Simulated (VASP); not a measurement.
# Germanium: which input changes matter, part 2 of 3

Aim: change the input of a sound run on Germanium piece by piece and see what each change does. All runs use LDA. The start is a cell from a database of measured crystal structures.

VASP 6.6.1; LDA; plane waves and PAW (Ge_d).

Still holding for the runs below: The k-mesh is coarse for a metal.

So far. Step 2 (Reference run): The pressure is -1.44 GPa and the largest force 0.000 eV/Å, so the cell is not at a minimum at these settings.

### Step 5. A single point (LDA), changed input, try 3

A single point gives energy, forces and stress at these settings. Some settings are moved from the usual, to see what they do.

INCAR

```
SYSTEM = Ge
PREC = Accurate
ENCUT = 600
EDIFF = 1E-06
NELM = 100
ISMEAR = 0
SIGMA = 0.1
LREAL = .FALSE.
ALGO = Normal
GGA = CA
NBANDS = 20
LORBIT = 11
LWAVE = .FALSE.
LCHARG = .FALSE.
KPAR = 2
ISIF = 2
```

POSCAR

```
Ge
1.0
    0.0000000000      2.8289100000      2.8289100000
    2.8289100000      0.0000000000      2.8289100000
    2.8289100000      2.8289100000      0.0000000000
Ge
2
Direct
    0.0000000000      0.0000000000      0.0000000000
    0.2500000000      0.2500000000      0.2500000000
```

KPOINTS

```
Automatic mesh
0
Gamma
2 2 2
0 0 0
```

PAW data sets: Ge_d (LDA family, release 64).

On the command line:

```bash
mpirun -np 2 vasp_std
```

What it wrote:

```text
[... set-up lines as in an earlier step ...]
 entering main loop
       N       E                     dE             d eps       ncg     rms          rms(c)
DAV:   1     0.196609329953E+03    0.19661E+03   -0.16197E+04   124   0.392E+03
DAV:   2     0.220452455928E+02   -0.17456E+03   -0.17064E+03   120   0.637E+02
DAV:   3    -0.668429699730E+01   -0.28730E+02   -0.27964E+02   124   0.158E+02
DAV:   4    -0.773781763870E+01   -0.10535E+01   -0.10457E+01   136   0.339E+01
DAV:   5    -0.775520266522E+01   -0.17385E-01   -0.17380E-01   144   0.470E+00    0.385E+00
DAV:   6    -0.751831751398E+01    0.23689E+00   -0.98248E-02   132   0.141E+00    0.220E+00
DAV:   7    -0.742578236815E+01    0.92535E-01   -0.16483E-01   144   0.208E+00    0.329E-01
DAV:   8    -0.742494362401E+01    0.83874E-03   -0.11220E-02   124   0.724E-01    0.206E-01
DAV:   9    -0.742507625309E+01   -0.13263E-03   -0.36486E-04   136   0.170E-01    0.527E-02
DAV:  10    -0.742501657138E+01    0.59682E-04   -0.85158E-05   156   0.912E-02    0.134E-02
DAV:  11    -0.742502058251E+01   -0.40111E-05   -0.55666E-06   116   0.129E-02    0.660E-03
DAV:  12    -0.742501989099E+01    0.69152E-06   -0.94765E-07    84   0.125E-02
   1 F= -.74250199E+01 E0= -.74014663E+01  d E =-.471071E-01
```

Run time: 3 s. Hardware: 2 MPI ranks of Intel Xeon Platinum 8488C (Sapphire Rapids), shared host; peak memory 0.27 GiB.

From OUTCAR (step 5):

```text
   k-points           NKPTS =      3   k-points in BZ     NKDIM =      3   number of bands    NBANDS=     20

   ENCUT  =  600.0 eV  44.10 Ry    6.64 a.u.   7.99  7.99  7.99*2*pi/ulx,y,z

   NELECT =      28.0000    total number of electrons

 E-fermi :   4.9157

 k-point     1 :       0.0000    0.0000    0.0000
  band No.  band energies     occupation
    ...
     11      -7.8894      2.00000
     12       4.8394      1.71933
     13       4.9435      0.69447
     14       4.9435      0.69447
     15       4.9435      0.69447
     16       7.3824      0.00000
     17       7.3824      0.00000
     18       7.3824      0.00000
     19      10.9966      0.00000
     20      14.3675      0.00000

  Total        3.8534510      3.8534510      3.8534510      0.0000000      0.0000000      0.0000000
  in kB      136.3556185    136.3556185    136.3556185      0.0000000      0.0000000      0.0000000
  external PRESSURE =     136.3556185 kB  Pullay stress =       0.0000000 kB

 POSITION                                       TOTAL-FORCE (eV/Angst)
 -----------------------------------------------------------------------------------
      0.00000      0.00000      0.00000        -0.000000     -0.000000      0.000000
      1.41446      1.41446      1.41446         0.000000      0.000000     -0.000000
 -----------------------------------------------------------------------------------
    total drift:                               -0.000000      0.000000      0.000000

  FREE ENERGIE OF THE ION-ELECTRON SYSTEM (eV)
  ---------------------------------------------------
  free  energy   TOTEN  =        -7.4250198910 eV

  energy  without entropy=       -7.3779127836  energy(sigma->0) =       -7.40146634

[... 4 parts as in an earlier step ...]

[... 8 further parts left out ...]
```

The run converged; its settings lie outside those of the reference runs, so its numbers are set aside.

Against the sound run on this cell (reference run) the energy at zero smearing moves by +1482.3 meV an atom and the pressure by +15.08 GPa.

Settings moved from the usual: ISMEAR = 0, SIGMA = 0.1, k-mesh = 2×2×2 and ENCUT = 600.

The mesh holds 3 irreducible points against 20.

### Step 6. Relaxing cell and atoms (LDA), changed input

The start need not lie at this functional's minimum. ISIF = 3 frees volume, shape and positions, and a positive EDIFFG stops the search on the change of energy, not on forces. Some settings are moved from the usual, to see what they do.

INCAR

```
SYSTEM = Ge
PREC = Accurate
ENCUT = 410
EDIFF = 1E-06
NELM = 100
ISMEAR = -1
SIGMA = 0.05
LREAL = .FALSE.
ALGO = Normal
GGA = CA
NBANDS = 20
LORBIT = 11
LWAVE = .FALSE.
LCHARG = .FALSE.
KPAR = 2
IBRION = 2
NSW = 60
ISIF = 3
EDIFFG = 1E-05
PSTRESS = 500
```

POSCAR is that of step 5.

KPOINTS

```
Automatic mesh
0
Monkhorst-Pack
7 7 7
0 0 0
```

On the command line:

```bash
mpirun -np 2 vasp_std
```

What it wrote:

```text
[... set-up lines as in an earlier step ...]
 entering main loop
       N       E                     dE             d eps       ncg     rms          rms(c)
[... 11 cycles as in an earlier step ...]
   1 F= 0.37633290E+01 E0= 0.37640231E+01  d E =0.376333E+01
 curvature:   0.00 expect dE= 0.000E+00 dE for cont linesearch  0.000E+00
 trial: gam= 0.00000 g(F)=  0.273E-46 g(S)=  0.153E+02 ort = 0.000E+00 (trialstep = 0.100E+01)
 search vector abs. value=  0.153E+02
 bond charge predicted
       N       E                     dE             d eps       ncg     rms          rms(c)
DAV:   1    -0.739734432085E+03   -0.72937E+03   -0.36839E+03  1188   0.525E+02    0.240E+02
DAV:   2    -0.906893496867E+02    0.64905E+03   -0.32183E+03   968   0.231E+03    0.705E+01
DAV:   3     0.666299710428E+01    0.97352E+02   -0.25088E+02  1100   0.225E+02    0.441E+01
DAV:   4     0.378223368357E+02    0.31159E+02   -0.53373E+01  1132   0.131E+02    0.105E+01
DAV:   5     0.402823623144E+02    0.24600E+01   -0.66970E+00  1152   0.105E+02    0.824E+00
DAV:   6     0.398538822829E+02   -0.42848E+00   -0.24787E+00  1232   0.626E+01    0.280E+00
DAV:   7     0.403017441530E+02    0.44786E+00   -0.13164E+00  1104   0.410E+01    0.102E+00
DAV:   8     0.402982012353E+02   -0.35429E-02   -0.82215E-02  1224   0.522E+00    0.217E-01
DAV:   9     0.402980228383E+02   -0.17840E-03   -0.46581E-03  1076   0.129E+00    0.184E-01
DAV:  10     0.402980325889E+02    0.97506E-05   -0.65834E-05  1032   0.137E-01    0.288E-02
DAV:  11     0.402980343900E+02    0.18011E-05   -0.92916E-06  1076   0.115E-01    0.103E-02
DAV:  12     0.402980354359E+02    0.10459E-05   -0.72218E-07   572   0.381E-02    0.387E-03
DAV:  13     0.402980356203E+02    0.18437E-06   -0.38625E-07   472   0.252E-02
   2 F= 0.44166284E+02 E0= 0.44168783E+02  d E =0.404030E+02
[... from here on, the cycles between the ionic steps are left out ...]
   3 F= 0.14634968E+01 E0= 0.14641388E+01  d E =-.229983E+01
   4 F= 0.12250552E+01 E0= 0.12258838E+01  d E =-.253827E+01
   5 F= 0.10640507E+01 E0= 0.10647198E+01  d E =-.269928E+01
   6 F= 0.10620412E+01 E0= 0.10627273E+01  d E =-.270129E+01
   7 F= 0.10632489E+01 E0= 0.10639533E+01  d E =-.270008E+01
   8 F= 0.10630637E+01 E0= 0.10637667E+01  d E =-.185211E-03
   9 F= 0.10625997E+01 E0= 0.10632985E+01  d E =-.649219E-03
  10 F= 0.10625905E+01 E0= 0.10632891E+01  d E =-.920967E-05
  11 F= 0.10625636E+01 E0= 0.10632620E+01  d E =-.360971E-04
  12 F= 0.10625117E+01 E0= 0.10632095E+01  d E =-.879360E-04
  13 F= 0.10624160E+01 E0= 0.10631126E+01  d E =-.183720E-03
  14 F= 0.10622564E+01 E0= 0.10629508E+01  d E =-.343300E-03
 curvature:  -0.05 expect dE=-0.600E-04 dE for cont linesearch -0.600E-04
 ZBRENT: increasing intervall
 opt :   0.2452  next Energy=     1.062155 (dE=-0.445E-03)
 bond charge predicted
       N       E                     dE             d eps       ncg     rms          rms(c)
DAV:   1    -0.897760789856E+01    0.16785E-01   -0.12004E-02  1088   0.245E+00    0.192E-01
DAV:   2    -0.897684948079E+01    0.75842E-03   -0.88106E-04  1048   0.703E-01    0.929E-02
DAV:   3    -0.897660983601E+01    0.23964E-03   -0.31646E-04  1084   0.362E-01    0.248E-02
DAV:   4    -0.897659285530E+01    0.16981E-04   -0.46706E-05  1048   0.141E-01    0.510E-03
DAV:   5    -0.897659219778E+01    0.65752E-06   -0.44758E-06   848   0.477E-02
  15 F= 0.10620656E+01 E0= 0.10627556E+01  d E =-.534108E-03
 curvature:  -0.09 expect dE=-0.205E-06 dE for cont linesearch -0.205E-06
 trial: gam=-0.02783 g(F)=  0.412E-45 g(S)=  0.237E-05 ort = 0.817E-04 (trialstep = 0.511E-01)
 search vector abs. value=  0.369E-08
 reached required accuracy - stopping structural energy minimisation
```

Wall time 52 s (2 MPI ranks); peak memory 0.27 GiB.

From OUTCAR (step 6):

```text
   NELECT =      28.0000    total number of electrons

 E-fermi :   8.6074

 k-point     1 :       0.0000    0.0000    0.0000
  band No.  band energies     occupation
    ...
      7     -16.5330      2.00000
      8     -16.5330      2.00000
      9     -16.4576      2.00000
     10     -16.4576      2.00000
     11      -7.2006      2.00000
     12       8.7661      0.08033
     13       8.7661      0.08033
     14       8.7661      0.08033
     15      11.3224      0.00000
     16      11.3224      0.00000
    ...

  Total       10.0329388     10.0329388     10.0329388     -0.0000000      0.0000000      0.0000000
  in kB      499.7151547    499.7151547    499.7151547     -0.0000000      0.0000000      0.0000000
  external PRESSURE =      -0.2848453 kB  Pullay stress =     500.0000000 kB

 POSITION                                       TOTAL-FORCE (eV/Angst)
 -----------------------------------------------------------------------------------
      0.00000      0.00000      0.00000        -0.000000     -0.000000      0.000000
      1.26211      1.26211      1.26211         0.000000      0.000000     -0.000000
 -----------------------------------------------------------------------------------
    total drift:                                0.000000      0.000000      0.000000

  FREE ENERGIE OF THE ION-ELECTRON SYSTEM (eV)
  ---------------------------------------------------
  free  energy   TOTEN  =        -8.9765921978 eV

  energy  without entropy=       -8.9752121403  energy(sigma->0) =       -8.97590217

 reached required accuracy - stopping structural energy minimisation

[... 8 parts as in an earlier step ...]

[... 9 further parts left out ...]
```

PSTRESS = 500 sets a target pressure of 50 GPa, a physical condition rather than a numerical setting. Under PSTRESS the energies of the steps are enthalpies, with the pressure-volume term. After so large a change of volume the plane waves of the start cell no longer fit, so the final stress carries a basis-set error. The run keeps the 48 symmetry operations of its start, so it cannot find a distortion of lower symmetry.

The steps of the relaxation:

```csv
step,energy less that of the first step (eV),largest force (eV/Å),pressure (GPa),volume (Å³)
1,0.0000,0.0000,-1.44,45.28
2,40.4030,0.0000,1532.67,12.40
3,-2.2998,0.0000,22.88,36.45
4,-2.5383,0.0000,31.34,34.79
5,-2.6993,0.0000,52.04,31.86
6,-2.7013,0.0000,50.18,32.12
7,-2.7001,0.0000,48.25,32.35
8,-2.7003,0.0000,48.43,32.33
9,-2.7007,0.0000,49.01,32.28
10,-2.7007,0.0000,48.77,32.28
11,-2.7008,0.0000,49.05,32.28
12,-2.7008,0.0000,48.84,32.27
13,-2.7009,0.0000,49.02,32.25
14,-2.7011,0.0000,49.37,32.23
15,-2.7013,0.0000,49.97,32.17
```

```csv
"conventional cell, symmetrised",before,after,change
a (Å),5.658,5.048,-10.8 %
b (Å),5.658,5.048,-10.8 %
c (Å),5.658,5.048,-10.8 %
volume (Å³/atom),22.64,16.08,-29.0 %
```

The relaxed structure:

```xyz
2
Lattice="0.0000 2.5242 2.5242 2.5242 0.0000 2.5242 2.5242 2.5242 0.0000" Properties=species:S:1:pos:R:3 pbc="T T T"
Ge    0.0000    0.0000    0.0000
Ge    1.2621    1.2621    1.2621
```

This step gave:

```yaml
free_energy_toten: -8.977 eV
energy_at_zero_smearing: -8.976 eV
enthalpy: 1.062 eV
fermi_energy: 8.607 eV
pressure: 49.97 GPa
scf_cycles_over_all_ionic_steps: 99
```

It ends with forces that vanish by symmetry and a pressure of 49.97 GPa.

### Step 7. Relaxing cell and atoms (LDA), changed input, try 2

This run is made with a changed input; what comes of it follows.

INCAR

```
SYSTEM = Ge
PREC = Accurate
ENCUT = 410
EDIFF = 1E-06
NELM = 57
ISMEAR = -1
SIGMA = 0.05
LREAL = .FALSE.
ALGO = Normal
GGA = XX
NBANDS = 20
LORBIT = 11
LWAVE = .FALSE.
LCHARG = .FALSE.
KPAR = 2
IBRION = 2
NSW = 30
ISIF = 3
EDIFFG = -0.01
```

POSCAR is that of step 6.

KPOINTS

```
Automatic mesh
0
Gamma
7 7 7
0 0 0
```

On the command line:

```bash
mpirun -np 2 vasp_std
```

What it wrote:

```text
[banner, memory and clock lines left out]
running    2 mpi-ranks, on    1 nodes
[...]
|                                                                             |
|     EEEEEEE  RRRRRR   RRRRRR   OOOOOOO  RRRRRR      ###     ###     ###     |
|     E        R     R  R     R  O     O  R     R     ###     ###     ###     |
|     E        R     R  R     R  O     O  R     R     ###     ###     ###     |
|     EEEEE    RRRRRR   RRRRRR   O     O  RRRRRR       #       #       #      |
|     E        R   R    R   R    O     O  R   R                               |
|     E        R    R   R    R   O     O  R    R      ###     ###     ###     |
|     EEEEEEE  R     R  R     R  OOOOOOO  R     R     ###     ###     ###     |
|                                                                             |
|     Error: One of the selected functionals does not exist.                  |
|                                                                             |
|       ---->  I REFUSE TO CONTINUE WITH THIS SICK JOB ... BYE!!! <----       |
|                                                                             |

1
1
```

Elapsed: 2.8 s, on 2 MPI ranks.

The input was rejected at the start.

VASP's message: “Error: One of the selected functionals does not exist.”. No number of this run is used.

The fault in the input: unknown functional word (GGA = "XX"). Use a GGA word that VASP lists.

### Step 8. Total energy, forces and stress (LDA), changed input

A single point gives energy, forces and stress at these settings. Some settings are moved from the usual, to see what they do.

INCAR

```
SYSTEM = Ge
PREC = Accurate
ENCUT = 410
EDIFF = 1E-06
NELM = 100
ISMEAR = -1
SIGMA = 0.05
LREAL = .FALSE.
ALGO = Normal
GGA = CA
NBANDS = 20
LORBIT = 11
LWAVE = .FALSE.
LCHARG = .FALSE.
KPAR = 2
ISIF = 2
ISYM = 3
NELECT = 27.9
```

POSCAR is that of step 7.

KPOINTS

```
Automatic mesh
0
Gamma
9 9 9
0 0 0
```

On the command line:

```bash
mpirun -np 2 vasp_std
```

What it wrote:

```text
[... set-up lines as in an earlier step ...]
 entering main loop
       N       E                     dE             d eps       ncg     rms          rms(c)
DAV:   1     0.162473875714E+03    0.16247E+03   -0.12725E+04  1508   0.314E+03
DAV:   2     0.110168807421E+02   -0.15146E+03   -0.14753E+03  1400   0.521E+02
DAV:   3    -0.103326400874E+02   -0.21350E+02   -0.21230E+02  1596   0.133E+02
DAV:   4    -0.109488355894E+02   -0.61620E+00   -0.61586E+00  1556   0.268E+01
DAV:   5    -0.109589676756E+02   -0.10132E-01   -0.10132E-01  1572   0.360E+00 -----------------------------------------------------------------------------
|                     _     ____    _    _    _____     _                     |
|                    | |   |  _ \  | |  | |  / ____|   | |                    |
|                    | |   | |_) | | |  | | | |  __    | |                    |
|                    |_|   |  _ <  | |  | | | | |_ |   |_|                    |
|                     _    | |_) | | |__| | | |__| |    _                     |
|                    (_)   |____/   \____/   \_____|   (_)                    |
|                                                                             |
|                                                                             |
|     internal error in CHECK_FULL_KPOINTS: KPOINTS_FULL not properly         |
|     initialised                                                             |
|                                                                             |
|     If you are not a developer, you should not encounter this problem.      |
|     Please submit a bug report.                                             |
|                                                                             |
 -----------------------------------------------------------------------------

 -----------------------------------------------------------------------------
|                     _     ____    _    _    _____     _                     |
|                    | |   |  _ \  | |  | |  / ____|   | |                    |
|                    | |   | |_) | | |  | | | |  __    | |                    |
|                    |_|   |  _ <  | |  | | | | |_ |   |_|                    |
|                     _    | |_) | | |__| | | |__| |    _                     |
|                    (_)   |____/   \____/   \_____|   (_)                    |
|                                                                             |
|                                                                             |
|     internal error in CHECK_FULL_KPOINTS: KPOINTS_FULL not properly         |
|     initialised                                                             |
|                                                                             |
|     If you are not a developer, you should not encounter this problem.      |
|     Please submit a bug report.                                             |
|                                                                             |
 -----------------------------------------------------------------------------

1
1
```

It took 5.8 s on 2 MPI ranks.

The run ended with an error.

VASP's message: “internal error in CHECK_FULL_KPOINTS: KPOINTS_FULL not properly initialised”. No number of this run is used.

ISYM = 3 is meant for hybrids and fails here together with this job; the default ISYM avoids it.

NELECT differs from the neutral count, so the cell is charged against a uniform background: another system, not a numerical setting.

[end of part 2 of 3]

[Lines on the potential files, build, host, timing and source positions are cut from VASP's logs without a mark.]

[Logs are printed without paths, hosts, clocks, repeated set-up lines and the standing remarks that a program may print on its own settings, such as how far it seeks lower states.]

[Hosts, paths, dates, database ids (printed as entryN), source tags and the programs' standing remarks are cut or masked in the printed files.]

[A measured line is paired with the nearest computed mode of its activity, which favours agreement.]

[In band tables of VASP the shares of atoms and orbitals are scaled to a sum of 1 inside the atoms' spheres.]
